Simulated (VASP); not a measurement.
Input of a VASP 6.6.1 run:

File INCAR:

```
SYSTEM = RuRh
  PREC = Accurate
  ENCUT = 520
  EDIFF = 1E-7
  ISMEAR = 0
  SIGMA = 0.1
  LREAL = .FALSE.
  LASPH = .TRUE.
  NELM = 100
  ALGO = Fast
  ISIF = 2
  LWAVE = .FALSE.
  LCHARG = .TRUE.
  GGA = PS
  LELF = .TRUE.
  LVHAR = .TRUE.
  NBANDS = 22
```

The input KPOINTS:

```
Automatic mesh
0
G
  18 18 10
  0 0 0
```

The input POSCAR:

```
RuRh
1.0
    2.6890835129      0.0000000000      0.0000000000
   -1.3445417565      2.3288146350      0.0000000000
    0.0000000000      0.0000000000      4.2824700164
Ru Rh
1 1
Direct
    0.0000000000      0.0000000000      0.5000000000
    0.6666666667      0.3333333333      0.0000000000
```

Potentials or basis: VASP PAW PBE potentials, release 64 (Ru_pv, Rh_pv).

The run is started by

```sh
$ cat potpaw_PBE.64/Ru_pv/POTCAR potpaw_PBE.64/Rh_pv/POTCAR > POTCAR
$ mpirun -np 1 vasp_std > vasp.out
```

**Question.** What does it give for the band gap on the k mesh?

**Answer.** None (metal or under the smearing width).

**Question.** Estimate the pressure.

**Answer.** -0.1 GPa.

Caveat: the PAW data sets were made with another functional, which shifts forces and pressure a little.

Run time: the PBEsol single point behind this (2 atoms in its input) took 76 s of wall time on one MPI rank of Intel Xeon Platinum 8488C (Sapphire Rapids). The host was shared with other jobs.
